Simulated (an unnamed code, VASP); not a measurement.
# Sn in two plane-wave programs, part 4 of 4

Aim: how closely do two programs agree when they are given the same cell, functional and k mesh? Of the first pair: The structure shown is the start of the unnamed-code relaxation below; VASP solves that cell, so the two are compared at the walk's first step.

VASP 6.6.1 and the unnamed code.

So far. Step 3 (VASP: single point, LDA, start cell, pair 1): The run ends at a pressure of -0.83 GPa, with forces up to 0.079 eV/Å.

### Step 6. VASP: single point, LDA, cell relaxed in part, pair 2

Level of this step: LDA; plane waves and PAW (Sn_d) (VASP).

The same cell, functional (in two slightly different forms), mesh and smearing now go to VASP, with its own data sets.

File INCAR:

```
SYSTEM = Sn
PREC = Accurate
ENCUT = 500
EDIFF = 1E-06
NELM = 120
ISMEAR = 0
SIGMA = 0.015
LREAL = .FALSE.
ALGO = Normal
GGA = PW92
NBANDS = 20
LORBIT = 11
LWAVE = .FALSE.
LCHARG = .FALSE.
ISIF = 2
ISYM = 2
LASPH = .TRUE.
GGA_COMPAT = .FALSE.
KPAR = 2
```

File POSCAR:

```
Sn
1.0
    0.0521031657      3.2810407887      3.1905775009
    3.2810407887      0.0521031657      3.1905775009
    3.3331439544      3.3331439544      0.0000000000
Sn
2
Direct
    0.5028245442      0.5028245442      0.4972757556
    0.7471754558      0.7471754558      0.7527242444
```

File KPOINTS:

```
Points of the shifted mesh
1728
Reciprocal
 0.0416666667  0.0416666667  0.0416666667 1
 0.0416666667  0.0416666667  0.1250000000 1
 0.0416666667  0.0416666667  0.2083333333 1
 0.0416666667  0.0416666667  0.2916666667 1
 0.0416666667  0.0416666667  0.3750000000 1
 0.0416666667  0.0416666667  0.4583333333 1
 0.0416666667  0.0416666667  0.5416666667 1
 0.0416666667  0.0416666667  0.6250000000 1
 0.0416666667  0.0416666667  0.7083333333 1
 0.0416666667  0.0416666667  0.7916666667 1
 0.0416666667  0.0416666667  0.8750000000 1
 0.0416666667  0.0416666667  0.9583333333 1
 0.0416666667  0.1250000000  0.0416666667 1
 0.0416666667  0.1250000000  0.1250000000 1
 0.0416666667  0.1250000000  0.2083333333 1
 0.0416666667  0.1250000000  0.2916666667 1
 0.0416666667  0.1250000000  0.3750000000 1
 0.0416666667  0.1250000000  0.4583333333 1
 0.0416666667  0.1250000000  0.5416666667 1
 0.0416666667  0.1250000000  0.6250000000 1
 0.0416666667  0.1250000000  0.7083333333 1
 0.0416666667  0.1250000000  0.7916666667 1
 0.0416666667  0.1250000000  0.8750000000 1
 0.0416666667  0.1250000000  0.9583333333 1
 0.0416666667  0.2083333333  0.0416666667 1
 0.0416666667  0.2083333333  0.1250000000 1
 0.0416666667  0.2083333333  0.2083333333 1
 0.0416666667  0.2083333333  0.2916666667 1
 0.0416666667  0.2083333333  0.3750000000 1
 0.0416666667  0.2083333333  0.4583333333 1
 0.0416666667  0.2083333333  0.5416666667 1
 0.0416666667  0.2083333333  0.6250000000 1
 0.0416666667  0.2083333333  0.7083333333 1
 0.0416666667  0.2083333333  0.7916666667 1
 0.0416666667  0.2083333333  0.8750000000 1
 0.0416666667  0.2083333333  0.9583333333 1
 0.0416666667  0.2916666667  0.0416666667 1
 0.0416666667  0.2916666667  0.1250000000 1
 0.0416666667  0.2916666667  0.2083333333 1
 0.0416666667  0.2916666667  0.2916666667 1
 0.0416666667  0.2916666667  0.3750000000 1
 0.0416666667  0.2916666667  0.4583333333 1
 0.0416666667  0.2916666667  0.5416666667 1
 0.0416666667  0.2916666667  0.6250000000 1
 0.0416666667  0.2916666667  0.7083333333 1
 0.0416666667  0.2916666667  0.7916666667 1
 0.0416666667  0.2916666667  0.8750000000 1
 0.0416666667  0.2916666667  0.9583333333 1
 0.0416666667  0.3750000000  0.0416666667 1
 0.0416666667  0.3750000000  0.1250000000 1
 0.0416666667  0.3750000000  0.2083333333 1
 0.0416666667  0.3750000000  0.2916666667 1
 0.0416666667  0.3750000000  0.3750000000 1
 0.0416666667  0.3750000000  0.4583333333 1
 0.0416666667  0.3750000000  0.5416666667 1
 0.0416666667  0.3750000000  0.6250000000 1
 0.0416666667  0.3750000000  0.7083333333 1
 0.0416666667  0.3750000000  0.7916666667 1
 0.0416666667  0.3750000000  0.8750000000 1
 0.0416666667  0.3750000000  0.9583333333 1
 0.0416666667  0.4583333333  0.0416666667 1
 0.0416666667  0.4583333333  0.1250000000 1
 0.0416666667  0.4583333333  0.2083333333 1
 0.0416666667  0.4583333333  0.2916666667 1
 0.0416666667  0.4583333333  0.3750000000 1
 0.0416666667  0.4583333333  0.4583333333 1
 0.0416666667  0.4583333333  0.5416666667 1
 0.0416666667  0.4583333333  0.6250000000 1
 0.0416666667  0.4583333333  0.7083333333 1
 0.0416666667  0.4583333333  0.7916666667 1
 0.0416666667  0.4583333333  0.8750000000 1
 0.0416666667  0.4583333333  0.9583333333 1
 0.0416666667  0.5416666667  0.0416666667 1
 0.0416666667  0.5416666667  0.1250000000 1
 0.0416666667  0.5416666667  0.2083333333 1
 0.0416666667  0.5416666667  0.2916666667 1
 0.0416666667  0.5416666667  0.3750000000 1
 0.0416666667  0.5416666667  0.4583333333 1
 0.0416666667  0.5416666667  0.5416666667 1
 0.0416666667  0.5416666667  0.6250000000 1
 0.0416666667  0.5416666667  0.7083333333 1
 0.0416666667  0.5416666667  0.7916666667 1
 0.0416666667  0.5416666667  0.8750000000 1
 0.0416666667  0.5416666667  0.9583333333 1
 0.0416666667  0.6250000000  0.0416666667 1
 0.0416666667  0.6250000000  0.1250000000 1
 0.0416666667  0.6250000000  0.2083333333 1
 0.0416666667  0.6250000000  0.2916666667 1
 0.0416666667  0.6250000000  0.3750000000 1
 0.0416666667  0.6250000000  0.4583333333 1
 0.0416666667  0.6250000000  0.5416666667 1
 0.0416666667  0.6250000000  0.6250000000 1
 0.0416666667  0.6250000000  0.7083333333 1
 0.0416666667  0.6250000000  0.7916666667 1
 0.0416666667  0.6250000000  0.8750000000 1
 0.0416666667  0.6250000000  0.9583333333 1
 0.0416666667  0.7083333333  0.0416666667 1
 0.0416666667  0.7083333333  0.1250000000 1
 0.0416666667  0.7083333333  0.2083333333 1
 0.0416666667  0.7083333333  0.2916666667 1
 0.0416666667  0.7083333333  0.3750000000 1
 0.0416666667  0.7083333333  0.4583333333 1
 0.0416666667  0.7083333333  0.5416666667 1
 0.0416666667  0.7083333333  0.6250000000 1
 0.0416666667  0.7083333333  0.7083333333 1
 0.0416666667  0.7083333333  0.7916666667 1
 0.0416666667  0.7083333333  0.8750000000 1
 0.0416666667  0.7083333333  0.9583333333 1
 0.0416666667  0.7916666667  0.0416666667 1
 0.0416666667  0.7916666667  0.1250000000 1
 0.0416666667  0.7916666667  0.2083333333 1
 0.0416666667  0.7916666667  0.2916666667 1
[... 1390 lines left out ...]
 0.8750000000  0.4583333333  0.1250000000 1
 0.8750000000  0.4583333333  0.2083333333 1
 0.8750000000  0.4583333333  0.2916666667 1
 0.8750000000  0.4583333333  0.3750000000 1
 0.8750000000  0.4583333333  0.4583333333 1
 0.8750000000  0.4583333333  0.5416666667 1
 0.8750000000  0.4583333333  0.6250000000 1
 0.8750000000  0.4583333333  0.7083333333 1
 0.8750000000  0.4583333333  0.7916666667 1
 0.8750000000  0.4583333333  0.8750000000 1
 0.8750000000  0.4583333333  0.9583333333 1
 0.8750000000  0.5416666667  0.0416666667 1
 0.8750000000  0.5416666667  0.1250000000 1
 0.8750000000  0.5416666667  0.2083333333 1
 0.8750000000  0.5416666667  0.2916666667 1
 0.8750000000  0.5416666667  0.3750000000 1
 0.8750000000  0.5416666667  0.4583333333 1
 0.8750000000  0.5416666667  0.5416666667 1
 0.8750000000  0.5416666667  0.6250000000 1
 0.8750000000  0.5416666667  0.7083333333 1
 0.8750000000  0.5416666667  0.7916666667 1
 0.8750000000  0.5416666667  0.8750000000 1
 0.8750000000  0.5416666667  0.9583333333 1
 0.8750000000  0.6250000000  0.0416666667 1
 0.8750000000  0.6250000000  0.1250000000 1
 0.8750000000  0.6250000000  0.2083333333 1
 0.8750000000  0.6250000000  0.2916666667 1
 0.8750000000  0.6250000000  0.3750000000 1
 0.8750000000  0.6250000000  0.4583333333 1
 0.8750000000  0.6250000000  0.5416666667 1
 0.8750000000  0.6250000000  0.6250000000 1
 0.8750000000  0.6250000000  0.7083333333 1
 0.8750000000  0.6250000000  0.7916666667 1
 0.8750000000  0.6250000000  0.8750000000 1
 0.8750000000  0.6250000000  0.9583333333 1
 0.8750000000  0.7083333333  0.0416666667 1
 0.8750000000  0.7083333333  0.1250000000 1
 0.8750000000  0.7083333333  0.2083333333 1
 0.8750000000  0.7083333333  0.2916666667 1
 0.8750000000  0.7083333333  0.3750000000 1
 0.8750000000  0.7083333333  0.4583333333 1
 0.8750000000  0.7083333333  0.5416666667 1
 0.8750000000  0.7083333333  0.6250000000 1
 0.8750000000  0.7083333333  0.7083333333 1
 0.8750000000  0.7083333333  0.7916666667 1
 0.8750000000  0.7083333333  0.8750000000 1
 0.8750000000  0.7083333333  0.9583333333 1
 0.8750000000  0.7916666667  0.0416666667 1
 0.8750000000  0.7916666667  0.1250000000 1
 0.8750000000  0.7916666667  0.2083333333 1
 0.8750000000  0.7916666667  0.2916666667 1
 0.8750000000  0.7916666667  0.3750000000 1
 0.8750000000  0.7916666667  0.4583333333 1
 0.8750000000  0.7916666667  0.5416666667 1
 0.8750000000  0.7916666667  0.6250000000 1
 0.8750000000  0.7916666667  0.7083333333 1
 0.8750000000  0.7916666667  0.7916666667 1
 0.8750000000  0.7916666667  0.8750000000 1
 0.8750000000  0.7916666667  0.9583333333 1
 0.8750000000  0.8750000000  0.0416666667 1
 0.8750000000  0.8750000000  0.1250000000 1
 0.8750000000  0.8750000000  0.2083333333 1
 0.8750000000  0.8750000000  0.2916666667 1
 0.8750000000  0.8750000000  0.3750000000 1
 0.8750000000  0.8750000000  0.4583333333 1
 0.8750000000  0.8750000000  0.5416666667 1
 0.8750000000  0.8750000000  0.6250000000 1
 0.8750000000  0.8750000000  0.7083333333 1
 0.8750000000  0.8750000000  0.7916666667 1
 0.8750000000  0.8750000000  0.8750000000 1
 0.8750000000  0.8750000000  0.9583333333 1
 0.8750000000  0.9583333333  0.0416666667 1
 0.8750000000  0.9583333333  0.1250000000 1
 0.8750000000  0.9583333333  0.2083333333 1
 0.8750000000  0.9583333333  0.2916666667 1
 0.8750000000  0.9583333333  0.3750000000 1
 0.8750000000  0.9583333333  0.4583333333 1
 0.8750000000  0.9583333333  0.5416666667 1
 0.8750000000  0.9583333333  0.6250000000 1
 0.8750000000  0.9583333333  0.7083333333 1
 0.8750000000  0.9583333333  0.7916666667 1
 0.8750000000  0.9583333333  0.8750000000 1
 0.8750000000  0.9583333333  0.9583333333 1
 0.9583333333  0.0416666667  0.0416666667 1
 0.9583333333  0.0416666667  0.1250000000 1
 0.9583333333  0.0416666667  0.2083333333 1
 0.9583333333  0.0416666667  0.2916666667 1
 0.9583333333  0.0416666667  0.3750000000 1
 0.9583333333  0.0416666667  0.4583333333 1
 0.9583333333  0.0416666667  0.5416666667 1
 0.9583333333  0.0416666667  0.6250000000 1
 0.9583333333  0.0416666667  0.7083333333 1
 0.9583333333  0.0416666667  0.7916666667 1
 0.9583333333  0.0416666667  0.8750000000 1
 0.9583333333  0.0416666667  0.9583333333 1
 0.9583333333  0.1250000000  0.0416666667 1
 0.9583333333  0.1250000000  0.1250000000 1
 0.9583333333  0.1250000000  0.2083333333 1
 0.9583333333  0.1250000000  0.2916666667 1
 0.9583333333  0.1250000000  0.3750000000 1
 0.9583333333  0.1250000000  0.4583333333 1
 0.9583333333  0.1250000000  0.5416666667 1
 0.9583333333  0.1250000000  0.6250000000 1
 0.9583333333  0.1250000000  0.7083333333 1
 0.9583333333  0.1250000000  0.7916666667 1
 0.9583333333  0.1250000000  0.8750000000 1
 0.9583333333  0.1250000000  0.9583333333 1
 0.9583333333  0.2083333333  0.0416666667 1
 0.9583333333  0.2083333333  0.1250000000 1
 0.9583333333  0.2083333333  0.2083333333 1
 0.9583333333  0.2083333333  0.2916666667 1
 0.9583333333  0.2083333333  0.3750000000 1
 0.9583333333  0.2083333333  0.4583333333 1
 0.9583333333  0.2083333333  0.5416666667 1
 0.9583333333  0.2083333333  0.6250000000 1
 0.9583333333  0.2083333333  0.7083333333 1
 0.9583333333  0.2083333333  0.7916666667 1
 0.9583333333  0.2083333333  0.8750000000 1
 0.9583333333  0.2083333333  0.9583333333 1
 0.9583333333  0.2916666667  0.0416666667 1
 0.9583333333  0.2916666667  0.1250000000 1
 0.9583333333  0.2916666667  0.2083333333 1
 0.9583333333  0.2916666667  0.2916666667 1
 0.9583333333  0.2916666667  0.3750000000 1
 0.9583333333  0.2916666667  0.4583333333 1
 0.9583333333  0.2916666667  0.5416666667 1
 0.9583333333  0.2916666667  0.6250000000 1
 0.9583333333  0.2916666667  0.7083333333 1
 0.9583333333  0.2916666667  0.7916666667 1
 0.9583333333  0.2916666667  0.8750000000 1
 0.9583333333  0.2916666667  0.9583333333 1
 0.9583333333  0.3750000000  0.0416666667 1
 0.9583333333  0.3750000000  0.1250000000 1
 0.9583333333  0.3750000000  0.2083333333 1
 0.9583333333  0.3750000000  0.2916666667 1
 0.9583333333  0.3750000000  0.3750000000 1
 0.9583333333  0.3750000000  0.4583333333 1
 0.9583333333  0.3750000000  0.5416666667 1
 0.9583333333  0.3750000000  0.6250000000 1
 0.9583333333  0.3750000000  0.7083333333 1
 0.9583333333  0.3750000000  0.7916666667 1
 0.9583333333  0.3750000000  0.8750000000 1
 0.9583333333  0.3750000000  0.9583333333 1
 0.9583333333  0.4583333333  0.0416666667 1
 0.9583333333  0.4583333333  0.1250000000 1
 0.9583333333  0.4583333333  0.2083333333 1
 0.9583333333  0.4583333333  0.2916666667 1
 0.9583333333  0.4583333333  0.3750000000 1
 0.9583333333  0.4583333333  0.4583333333 1
 0.9583333333  0.4583333333  0.5416666667 1
 0.9583333333  0.4583333333  0.6250000000 1
 0.9583333333  0.4583333333  0.7083333333 1
 0.9583333333  0.4583333333  0.7916666667 1
 0.9583333333  0.4583333333  0.8750000000 1
 0.9583333333  0.4583333333  0.9583333333 1
 0.9583333333  0.5416666667  0.0416666667 1
 0.9583333333  0.5416666667  0.1250000000 1
 0.9583333333  0.5416666667  0.2083333333 1
 0.9583333333  0.5416666667  0.2916666667 1
 0.9583333333  0.5416666667  0.3750000000 1
 0.9583333333  0.5416666667  0.4583333333 1
 0.9583333333  0.5416666667  0.5416666667 1
 0.9583333333  0.5416666667  0.6250000000 1
 0.9583333333  0.5416666667  0.7083333333 1
 0.9583333333  0.5416666667  0.7916666667 1
 0.9583333333  0.5416666667  0.8750000000 1
 0.9583333333  0.5416666667  0.9583333333 1
 0.9583333333  0.6250000000  0.0416666667 1
 0.9583333333  0.6250000000  0.1250000000 1
 0.9583333333  0.6250000000  0.2083333333 1
 0.9583333333  0.6250000000  0.2916666667 1
 0.9583333333  0.6250000000  0.3750000000 1
 0.9583333333  0.6250000000  0.4583333333 1
 0.9583333333  0.6250000000  0.5416666667 1
 0.9583333333  0.6250000000  0.6250000000 1
 0.9583333333  0.6250000000  0.7083333333 1
 0.9583333333  0.6250000000  0.7916666667 1
 0.9583333333  0.6250000000  0.8750000000 1
 0.9583333333  0.6250000000  0.9583333333 1
 0.9583333333  0.7083333333  0.0416666667 1
 0.9583333333  0.7083333333  0.1250000000 1
 0.9583333333  0.7083333333  0.2083333333 1
 0.9583333333  0.7083333333  0.2916666667 1
 0.9583333333  0.7083333333  0.3750000000 1
 0.9583333333  0.7083333333  0.4583333333 1
 0.9583333333  0.7083333333  0.5416666667 1
 0.9583333333  0.7083333333  0.6250000000 1
 0.9583333333  0.7083333333  0.7083333333 1
 0.9583333333  0.7083333333  0.7916666667 1
 0.9583333333  0.7083333333  0.8750000000 1
 0.9583333333  0.7083333333  0.9583333333 1
 0.9583333333  0.7916666667  0.0416666667 1
 0.9583333333  0.7916666667  0.1250000000 1
 0.9583333333  0.7916666667  0.2083333333 1
 0.9583333333  0.7916666667  0.2916666667 1
 0.9583333333  0.7916666667  0.3750000000 1
 0.9583333333  0.7916666667  0.4583333333 1
 0.9583333333  0.7916666667  0.5416666667 1
 0.9583333333  0.7916666667  0.6250000000 1
 0.9583333333  0.7916666667  0.7083333333 1
 0.9583333333  0.7916666667  0.7916666667 1
 0.9583333333  0.7916666667  0.8750000000 1
 0.9583333333  0.7916666667  0.9583333333 1
 0.9583333333  0.8750000000  0.0416666667 1
 0.9583333333  0.8750000000  0.1250000000 1
 0.9583333333  0.8750000000  0.2083333333 1
 0.9583333333  0.8750000000  0.2916666667 1
 0.9583333333  0.8750000000  0.3750000000 1
 0.9583333333  0.8750000000  0.4583333333 1
 0.9583333333  0.8750000000  0.5416666667 1
 0.9583333333  0.8750000000  0.6250000000 1
 0.9583333333  0.8750000000  0.7083333333 1
 0.9583333333  0.8750000000  0.7916666667 1
 0.9583333333  0.8750000000  0.8750000000 1
 0.9583333333  0.8750000000  0.9583333333 1
 0.9583333333  0.9583333333  0.0416666667 1
 0.9583333333  0.9583333333  0.1250000000 1
 0.9583333333  0.9583333333  0.2083333333 1
 0.9583333333  0.9583333333  0.2916666667 1
 0.9583333333  0.9583333333  0.3750000000 1
 0.9583333333  0.9583333333  0.4583333333 1
 0.9583333333  0.9583333333  0.5416666667 1
 0.9583333333  0.9583333333  0.6250000000 1
 0.9583333333  0.9583333333  0.7083333333 1
 0.9583333333  0.9583333333  0.7916666667 1
 0.9583333333  0.9583333333  0.8750000000 1
 0.9583333333  0.9583333333  0.9583333333 1
```

PAW data sets: Sn_d (LDA family, release 64).

Launch:

```
mpirun -np 2 vasp_std
```

Output:

```text
[banner, memory and clock lines left out]
running    2 mpi-ranks, on    1 nodes
[...]
[... a notice as in an earlier step ...]

 LDA part: xc-table for (Slater(with rela. corr.)+PW92), standard interpolation
 POSCAR, INCAR and KPOINTS ok, starting setup
[...]
entering main loop
       N       E                     dE             d eps       ncg     rms          rms(c)
DAV:   1     0.222462425288E+03    0.22246E+03   -0.14782E+04 69604   0.199E+03
DAV:   2     0.148204382435E+02   -0.20764E+03   -0.20392E+03 69344   0.441E+02
DAV:   3    -0.826874385104E+01   -0.23089E+02   -0.22948E+02 79044   0.143E+02
DAV:   4    -0.902132286954E+01   -0.75258E+00   -0.75218E+00 78672   0.293E+01
[...]
DAV:   9    -0.892266155482E+01   -0.87408E-04   -0.21159E-04 91752   0.107E-01    0.195E-02
DAV:  10    -0.892266455295E+01   -0.29981E-05   -0.19278E-05 83172   0.476E-02    0.365E-03
DAV:  11    -0.892266497417E+01   -0.42122E-06   -0.16850E-06 62316   0.937E-03
   1 F= -.89226650E+01 E0= -.89226398E+01  d E =-.502775E-04
```

Hardware: 2 MPI ranks of Intel Xeon at 2.80GHz (Skylake/Cascade Lake), shared host.

From OUTCAR (step 6):

```text
  Total       -0.3683284     -0.3683284      0.0037397     -0.3730304      0.0042849      0.0042849
  in kB       -8.5927617     -8.5927617      0.0872447     -8.7024541      0.0999626      0.0999635
  external PRESSURE =      -5.6994262 kB  Pullay stress =       0.0000000 kB

 POSITION                                       TOTAL-FORCE (eV/Angst)
 -----------------------------------------------------------------------------------
      3.33348      3.33348      3.20860        -0.001944     -0.001944     -0.001479
      4.99938      4.99938      4.76784         0.001944      0.001944      0.001479
 -----------------------------------------------------------------------------------
    total drift:                                0.000000      0.000000     -0.000000

  FREE ENERGIE OF THE ION-ELECTRON SYSTEM (eV)
  ---------------------------------------------------
  free  energy   TOTEN  =        -8.9226649742 eV

  energy  without entropy=       -8.9226146967  energy(sigma->0) =       -8.92263984

[... 1 part as in an earlier step ...]

[... 2 further parts left out ...]
[key lines of the parts left out:]
E-fermi :   5.3286
```

The run ends at a pressure of -0.57 GPa, with forces up to 0.0031 eV/Å.

### Step 7. Differences

What differs besides the data sets and the points named for the pairs above, as far as they apply: the cutoff is 420 eV in the unnamed code and 500 eV in VASP; the unnamed code's pressure holds a Pulay correction, VASP's none. Total energies have different zeros and are not compared.

Both answers:

| quantity | unnamed code | VASP | difference |
| --- | --- | --- | --- |
| pressure (GPa) | -0.57 | -0.57 | 0.00 |

The largest component of a force difference here is 2 meV/Å.

### Step 8. Summary of results

| Item | Value |
| --- | --- |
| r.m.s. force difference (single point, LDA, start cell, pair 1) | 2.1 meV/Å |
| difference in pressure (single point, LDA, cell relaxed in part, pair 2) | -8.0e-4 GPa |

**Reading.** The r.m.s. force difference is 2.1 meV/Å (single point, LDA, start cell, pair 1), within the 12 meV/Å picked in this series as the mark of a large difference. How closely two codes agree says nothing of how well the functional describes the real material.

[Lines on the potential files, build, host, timing and source positions are cut from VASP's logs without a mark.]

[Logs are printed without paths, hosts, clocks, repeated set-up lines and the standing remarks that a program may print on its own settings, such as how far it seeks lower states.]

[Hosts, paths, dates, database ids (printed as entryN), source tags and the programs' standing remarks are cut or masked in the printed files.]

[VASP runs that did not converge can be left out without a line of their own.]
